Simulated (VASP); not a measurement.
# BRh (P6_3/mmc) in VASP: relaxation of cell and atoms with r2SCAN

Aim: the relaxation of cell and atoms of BRh with r2SCAN.

Program: VASP 6.6.1. These are calculated values, not measurements. Logs are shortened: lines on timing, memory, paths and dates and some standing lists are left out, and cuts for length are marked.

### Step 1. The cell of the first run

Symmetry: P6_3/mmc, No. 194, hexagonal system. The conventional cell has a = 3.377 Å, b = 3.377 Å, c = 4.096 Å, α = 90.00°, β = 90.00°, γ = 120.00°. Within 2.7 Å of B (site symmetry -3m) lie 2 B at 2.05 Å and 6 Rh at 2.20 Å. Within 2.9 Å of Rh (site symmetry -6m2) lie 6 B at 2.20 Å and 6 Rh at 2.83 Å.

### Step 2. Relaxation of cell and atoms, r2SCAN

File POSCAR:

```
BRh
1.0
    3.3770702812      0.0000000000      0.0000000000
   -1.6885351406      2.9246286539      0.0000000000
    0.0000000000      0.0000000000      4.0956848600
B Rh
2 2
Direct
    0.0000000000      0.0000000000      0.0000000000
    0.0000000000      0.0000000000      0.5000000000
    0.6666666667      0.3333333333      0.7500000000
    0.3333333333      0.6666666667      0.2500000000
```

File INCAR.step1:

```
PREC = Accurate ; ENCUT = 600
ISMEAR = -1 ; SIGMA = 0.05
LREAL = False ; LASPH = True
NELM = 100 ; GGA = PE
ALGO = Normal ; EDIFF = 1E-4
LWAVE = True ; LCHARG = False
```

File INCAR.step2:

```
PREC = Accurate ; ENCUT = 600
EDIFF = 1E-6 ; ISMEAR = -1
SIGMA = 0.05 ; LREAL = False
LASPH = True ; NELM = 100
ALGO = Normal ; ISIF = 3
LWAVE = False ; LCHARG = False
METAGGA = R2SCAN ; LMIXTAU = True
IBRION = 2 ; NSW = 70
EDIFFG = -0.005 ; ISTART = 1
```

File KPOINTS:

```
Automatic mesh
0
Gamma
  12 12 9
```

Potentials or basis: VASP PAW PBE potentials, release 64 (B, Rh_pv).

Command:

```
$ cat potpaw_PBE.64/B/POTCAR potpaw_PBE.64/Rh_pv/POTCAR > POTCAR
$ cp INCAR.step1 INCAR
$ mpirun -np 1 vasp_std > vasp.out
$ cp INCAR.step2 INCAR
$ mpirun -np 1 vasp_std > vasp.out
```

OUTCAR:

```text
PREC = Accurate
   ENCUT = 600
   EDIFF = 1E-6
   ISMEAR = -1
   LREAL = False
   LASPH = True
   NELM = 100
   ISIF = 3
   METAGGA = R2SCAN
   IBRION = 2
   NSW = 70
   EDIFFG = -0.005
   ISTART = 1

 ion  position               nearest neighbor table
   1  0.000  0.000  0.000-   2 2.05   2 2.05   4 2.20   3 2.20   3 2.20   4 2.20   3 2.20   4 2.20

   2  0.000  0.000  0.500-   1 2.05   1 2.05   4 2.20   3 2.20   3 2.20   4 2.20   3 2.20   4 2.20

   3  0.667  0.333  0.750-   1 2.20   2 2.20   1 2.20   2 2.20   1 2.20   2 2.20   4 2.83   4 2.83
                             4 2.83   4 2.83   4 2.83   4 2.83
   4  0.333  0.667  0.250-   1 2.20   2 2.20   1 2.20   2 2.20   1 2.20   2 2.20   3 2.83   3 2.83
                             3 2.83   3 2.83   3 2.83   3 2.83

  LATTYP: Found a hexagonal cell.
 ALAT       =     3.3770702812
 C/A-ratio  =     1.2127923078

  Lattice vectors:

 A1 = (   3.3770702812,   0.0000000000,   0.0000000000)
 A2 = (  -1.6885351406,   2.9246286539,   0.0000000000)
 A3 = (   0.0000000000,   0.0000000000,   4.0956848600)

Analysis of symmetry for initial positions (statically):
=====================================================================
 Subroutine PRICEL returns:
 Original cell was already a primitive cell.

 Routine SETGRP: Setting up the symmetry group for a
 hexagonal supercell.

 Subroutine GETGRP returns: Found 24 space group operations
 (whereof 12 operations were pure point group operations)
 out of a pool of 24 trial point group operations.

The static configuration has the point symmetry D_3d.
 The point group associated with its full space group is D_6h.

Analysis of symmetry for dynamics (positions and initial velocities):
=====================================================================
 Subroutine PRICEL returns:
 Original cell was already a primitive cell.

 Routine SETGRP: Setting up the symmetry group for a
 hexagonal supercell.

 Subroutine GETGRP returns: Found 24 space group operations
 (whereof 12 operations were pure point group operations)
 out of a pool of 24 trial point group operations.

The dynamic configuration has the point symmetry D_3d.
 The point group associated with its full space group is D_6h.

 Subroutine INISYM returns: Found 24 space group operations
 (whereof 12 operations are pure point group operations),
 and found     1 'primitive' translations

----------------------------------------------------------------------------------------

                                     Primitive cell

  volume of cell :      40.4518

  direct lattice vectors                    reciprocal lattice vectors
     3.377070281  0.000000000  0.000000000     0.296114655  0.170961876  0.000000000
    -1.688535141  2.924628654  0.000000000     0.000000000  0.341923751  0.000000000
     0.000000000  0.000000000  4.095684860     0.000000000  0.000000000  0.244159410

  length of vectors
     3.377070281  3.377070281  4.095684860     0.341923751  0.341923751  0.244159410

  position of ions in fractional coordinates (direct lattice)
     0.000000000  0.000000000  0.000000000
     0.000000000  0.000000000  0.500000000
     0.666666667  0.333333333  0.750000000
     0.333333333  0.666666667  0.250000000

  ion indices of the primitive-cell ions
   primitive index   ion index
                 1           1
                 2           2
                 3           3
                 4           4

----------------------------------------------------------------------------------------

 KPOINTS: Automatic mesh

Automatic generation of k-mesh.
 Grid dimensions read from file:
 generate k-points for:   12   12    9

 Generating k-lattice:

  Cartesian coordinates                     Fractional coordinates (reciprocal lattice)
     0.024676221  0.014246823  0.000000000     0.083333333  0.000000000  0.000000000
     0.000000000  0.028493646  0.000000000     0.000000000  0.083333333  0.000000000
     0.000000000  0.000000000  0.027128823     0.000000000  0.000000000  0.111111111

  Length of vectors
     0.028493646  0.028493646  0.027128823

  Shift w.r.t. Gamma in fractional coordinates (k-lattice)
     0.000000000  0.000000000  0.000000000

 Subroutine IBZKPT returns following result:
 ===========================================

 Found     95 irreducible k-points:

 Following reciprocal coordinates:
            Coordinates               Weight
  0.000000  0.000000  0.000000      1.000000
  0.083333 -0.000000  0.000000      6.000000
  0.166667 -0.000000  0.000000      6.000000
  0.250000 -0.000000  0.000000      6.000000
  0.333333 -0.000000  0.000000      6.000000
  0.416667  0.000000  0.000000      6.000000
[... 16 lines left out ...]
  0.250000 -0.000000  0.111111     12.000000
  0.333333 -0.000000  0.111111     12.000000
 [... further k-points ...]
   k-points           NKPTS =     95   k-points in BZ     NKDIM =     95   number of bands    NBANDS=     22
   number of dos      NEDOS =    301   number of ions     NIONS =      4
   total plane-waves  NPLWV =  28224
   dimension x,y,z NGX =    28 NGY =   28 NGZ =   36
   dimension x,y,z NGXF=    56 NGYF=   56 NGZF=   72
   ions per type =               2   2
   NGX,Y,Z   is equivalent  to a cutoff of  13.78, 13.78, 14.61 a.u.
   NGXF,Y,Z  is equivalent  to a cutoff of  27.57, 27.57, 29.23 a.u.
 SYSTEM =  unknown system
   PREC   = accura    normal or accurate (medium, high low for compatibility)
   ISTART =      1    job   : 0-new  1-cont  2-samecut
   ICHARG =      0    charge: 1-file 2-atom 10-const
   ISPIN  =      1    spin polarized calculation?
   LNONCOLLINEAR =      F non collinear calculations
   LSORBIT =      F    spin-orbit coupling
   LASPH  =      T    aspherical Exc in radial PAW
   ENCUT  =  600.0 eV  44.10 Ry    6.64 a.u.   6.74  6.74  8.18*2*pi/ulx,y,z
   NELM   =    100;   NELMIN=  2; NELMDL=  0     # of ELM steps
   EDIFF  = 0.1E-05   stopping-criterion for ELM
   LREAL  =      F    real-space projection
   EDIFFG = -.5E-02   stopping-criterion for IOM
   NSW    =     70    number of steps for IOM
   IBRION =      2    ionic relax: 0-MD 1-quasi-New 2-CG
   NFREE  =      1    steps in history (QN), initial steepest desc. (CG)
   ISIF   =      3    stress and relaxation
   ISYM   =      2    0-nonsym 1-usesym 2-fastsym
   POTIM  = 0.5000    time-step for ionic-motion
   TEBEG  =    0.0;   TEEND  =   0.0 temperature during run
   PSTRESS=    0.0 pullay stress
   NELECT =      36.0000    total number of electrons
   NUPDOWN=      -1.0000    fix difference up-down
   EMIN   =  10.00;   EMAX   =-10.00  energy-range for DOS
   EFERMI =   0.00;   METHOD = LEGACY
   ISMEAR =    -1;   SIGMA  =   0.05  broadening in eV -4-tet -1-fermi 0-gaus
   EFERMI_NEDOS =   21; number of points for ismear=-14 and -15
   IALGO  =     38    algorithm
   IMIX   =      4    mixing-type and parameters
     AMIX     =   0.40;   BMIX     =  1.00
     AMIX_MAG =   1.60;   BMIX_MAG =  1.00
  volume/ion in A,a.u.               =      10.11        68.25
  Fermi-wavevector in a.u.,A,eV,Ry     =   1.574695  2.975743 33.737896  2.479665
  Thomas-Fermi vector in A             =   2.675791
   LORBIT       =      0    0 simple, 1 ext, 2 COOP (PROOUT), +10 PAW based schemes
   METAGGA = R2SCAN    functional components
   LHFCALC =     F    Hartree Fock is set to
   AEXX    =    0.0000 exact exchange contribution
   IVDW    =     0    specifies the selected vdW correction
   LEPSILON=     F    determine dielectric tensor
   LRPA    =     F    only Hartree local field effects (RPA)
 conjugate gradient relaxation of ions
 non-spin polarized calculation
  energy-cutoff  :      600.00
  volume of cell :       40.45
 maximum number of plane-waves:      1373
 NGX is ok and might be reduce to    28
   NGX = 13   NGY = 13   NGZ = 17

--------------------------------------- Ionic step        1  -------------------------------------------

 number of electron      35.9999999 magnetization

 Free energy of the ion-electron system (eV)
  ---------------------------------------------------
  ext. energy  EPLUGINS =         0.00000000
  ---------------------------------------------------
  free energy    TOTEN  =       -64.68653513 eV

  energy without entropy =      -64.68315771  energy(sigma->0) =      -64.68484642

------------------------ aborting loop because EDIFF is reached ----------------------------------------

  FORCE on cell =-STRESS in cart. coord.  units (eV):
  Direction    XX          YY          ZZ          XY          YZ          ZX
  --------------------------------------------------------------------------------------
  -------------------------------------------------------------------------------------
  Total       -0.1270716     -0.1270716      0.1383305      0.0000000      0.0000000      0.0000000
  in kB       -5.0329388     -5.0329388      5.4788741      0.0000000      0.0000000      0.0000000
  external PRESSURE =      -1.5290012 kB  Pullay stress =       0.0000000 kB

 VOLUME and BASIS-vectors are now :
 -----------------------------------------------------------------------------
  energy-cutoff  :      600.00
  volume of cell :       40.45
      direct lattice vectors                 reciprocal lattice vectors
     3.377070281  0.000000000  0.000000000     0.296114655  0.170961876  0.000000000
    -1.688535141  2.924628654  0.000000000     0.000000000  0.341923751  0.000000000
     0.000000000  0.000000000  4.095684860     0.000000000  0.000000000  0.244159410
[... 191 lines left out ...]
 POSITION                                       TOTAL-FORCE (eV/Angst)
 -----------------------------------------------------------------------------------
      0.00000      0.00000      0.00000        -0.000000      0.000000      0.000000
      0.00000      0.00000      2.06278        -0.000000      0.000000      0.000000
      1.68238      0.97132      3.09418         0.000000      0.000000     -0.000000
     -0.00000      1.94264      1.03139        -0.000000     -0.000000      0.000000
 -----------------------------------------------------------------------------------
    total drift:                                0.000000     -0.000000     -0.000000

  FREE ENERGIE OF THE ION-ELECTRON SYSTEM (eV)
  ---------------------------------------------------
  free  energy   TOTEN  =       -64.6874256324 eV

  energy  without entropy=      -64.6842896836  energy(sigma->0) =      -64.68585766

--------------------------------------- Ionic step        7  -------------------------------------------

 number of electron      36.0000002 magnetization

 Free energy of the ion-electron system (eV)
  ---------------------------------------------------
  ext. energy  EPLUGINS =         0.00000000
  ---------------------------------------------------
  free energy    TOTEN  =       -64.68743509 eV

  energy without entropy =      -64.68428655  energy(sigma->0) =      -64.68586082

 E-fermi :  11.1010     XC(G=0): -14.5319

 val. band max:       11.0876553689   @ k =   0.1667   0.0833   0.0000
 cond. band min:      11.1495409455   @ k =   0.0000   0.0000   0.0000
 fundamental gap:      0.0618855766
 Fermi energy:        11.1010189759

 k-point     1 :       0.0000    0.0000    0.0000
  band No.  band energies     occupation
      1     -37.6242      2.00000
      2     -37.6242      2.00000
      3     -37.5214      2.00000
      4     -37.5096      2.00000
      5     -37.5096      2.00000
      6     -37.1398      2.00000
[... 14 lines left out ...]
     21      17.1422      0.00000
     22      17.9404      0.00000
[... 552 lines left out ...]
  band No.  band energies     occupation
      1     -37.6729      2.00000
      2     -37.6572      2.00000
      3     -37.5726      2.00000
      4     -37.5016      2.00000
      5     -37.4227      2.00000
      6     -37.2175      2.00000
[... 14 lines left out ...]
     21      13.2705      0.00000
     22      16.4640      0.00000

 [... further k-points ...]

------------------------ aborting loop because EDIFF is reached ----------------------------------------

  FORCE on cell =-STRESS in cart. coord.  units (eV):
  Direction    XX          YY          ZZ          XY          YZ          ZX
  --------------------------------------------------------------------------------------
  -------------------------------------------------------------------------------------
  Total        0.0141606      0.0141606      0.0029976      0.0000000      0.0000000      0.0000000
  in kB        0.5607352      0.5607352      0.1187013      0.0000000      0.0000000      0.0000000
  external PRESSURE =       0.4133906 kB  Pullay stress =       0.0000000 kB

 VOLUME and BASIS-vectors are now :
 -----------------------------------------------------------------------------
  energy-cutoff  :      600.00
  volume of cell :       40.46
      direct lattice vectors                 reciprocal lattice vectors
     3.365493011  0.000000000  0.000000000     0.297133287  0.171549983 -0.000000000
    -1.682746506  2.914602444  0.000000000     0.000000000  0.343099966 -0.000000000
     0.000000000  0.000000000  4.124827601     0.000000000 -0.000000000  0.242434375

 POSITION                                       TOTAL-FORCE (eV/Angst)
 -----------------------------------------------------------------------------------
      3.36549      0.00000      0.00000        -0.000000      0.000000      0.000000
      3.36549      0.00000      2.06241        -0.000000      0.000000      0.000000
      1.68275      0.97153      3.09362        -0.000000      0.000000      0.000000
     -0.00000      1.94307      1.03121         0.000000     -0.000000     -0.000000
 -----------------------------------------------------------------------------------
    total drift:                                0.000000     -0.000000     -0.000000

  FREE ENERGIE OF THE ION-ELECTRON SYSTEM (eV)
  ---------------------------------------------------
  free  energy   TOTEN  =       -64.6874350924 eV

  energy  without entropy=      -64.6842865491  energy(sigma->0) =      -64.68586082

 reached required accuracy - stopping structural energy minimisation
```

It took 18 min on 1 thread of AMD EPYC 9R45 (Zen 5), shared host; peak memory 0.21 GiB.

Results:

| Property | Result |
| --- | --- |
| Free energy | -64.6874 eV |
| Relaxed volume | 10.12 Å³/atom |
| Relaxed cell | a = 3.365 Å, b = 3.365 Å, c = 4.125 Å, α = 90.00°, β = 90.00°, γ = 120.00° |
| Space group after relaxing (to 0.1 Å) | P6_3/mmc (No. 194) |
| Energy gained by relaxing | 0.2 meV/atom |
| Ionic steps | 7 |
| Pressure after relaxing | 0.0 GPa |
| Band gap on the k mesh | zero (bands 18 and 19 overlap by 1.79 eV) |

Step by step:
| step | energy change (eV) | largest force (eV/Å) | pressure (GPa) | volume (Å³) |
| --- | --- | --- | --- | --- |
| 1 | 0.0000 | 0.0000 | -0.15 | 40.45 |
| 2 | -0.0004 | 0.0000 | 0.36 | 40.40 |
| 3 | -0.0005 | 0.0000 | 0.72 | 40.35 |
| 4 | -0.0007 | 0.0000 | 0.59 | 40.38 |
| 5 | -0.0009 | 0.0000 | 0.09 | 40.46 |
| 6 | -0.0009 | 0.0000 | 0.16 | 40.45 |
| 7 | -0.0009 | 0.0000 | 0.04 | 40.46 |

Final structure:
```
CELL_PARAMETERS angstrom
3.36549 0.00000 0.00000
-1.68275 2.91460 0.00000
0.00000 0.00000 4.12483
ATOMIC_POSITIONS crystal
B 0.00000 0.00000 0.00000
B 0.00000 0.00000 0.50000
Rh 0.66667 0.33333 0.75000
Rh 0.33333 0.66667 0.25000
```

Caveat: the PAW data sets were made with another functional, which shifts forces and pressure a little.
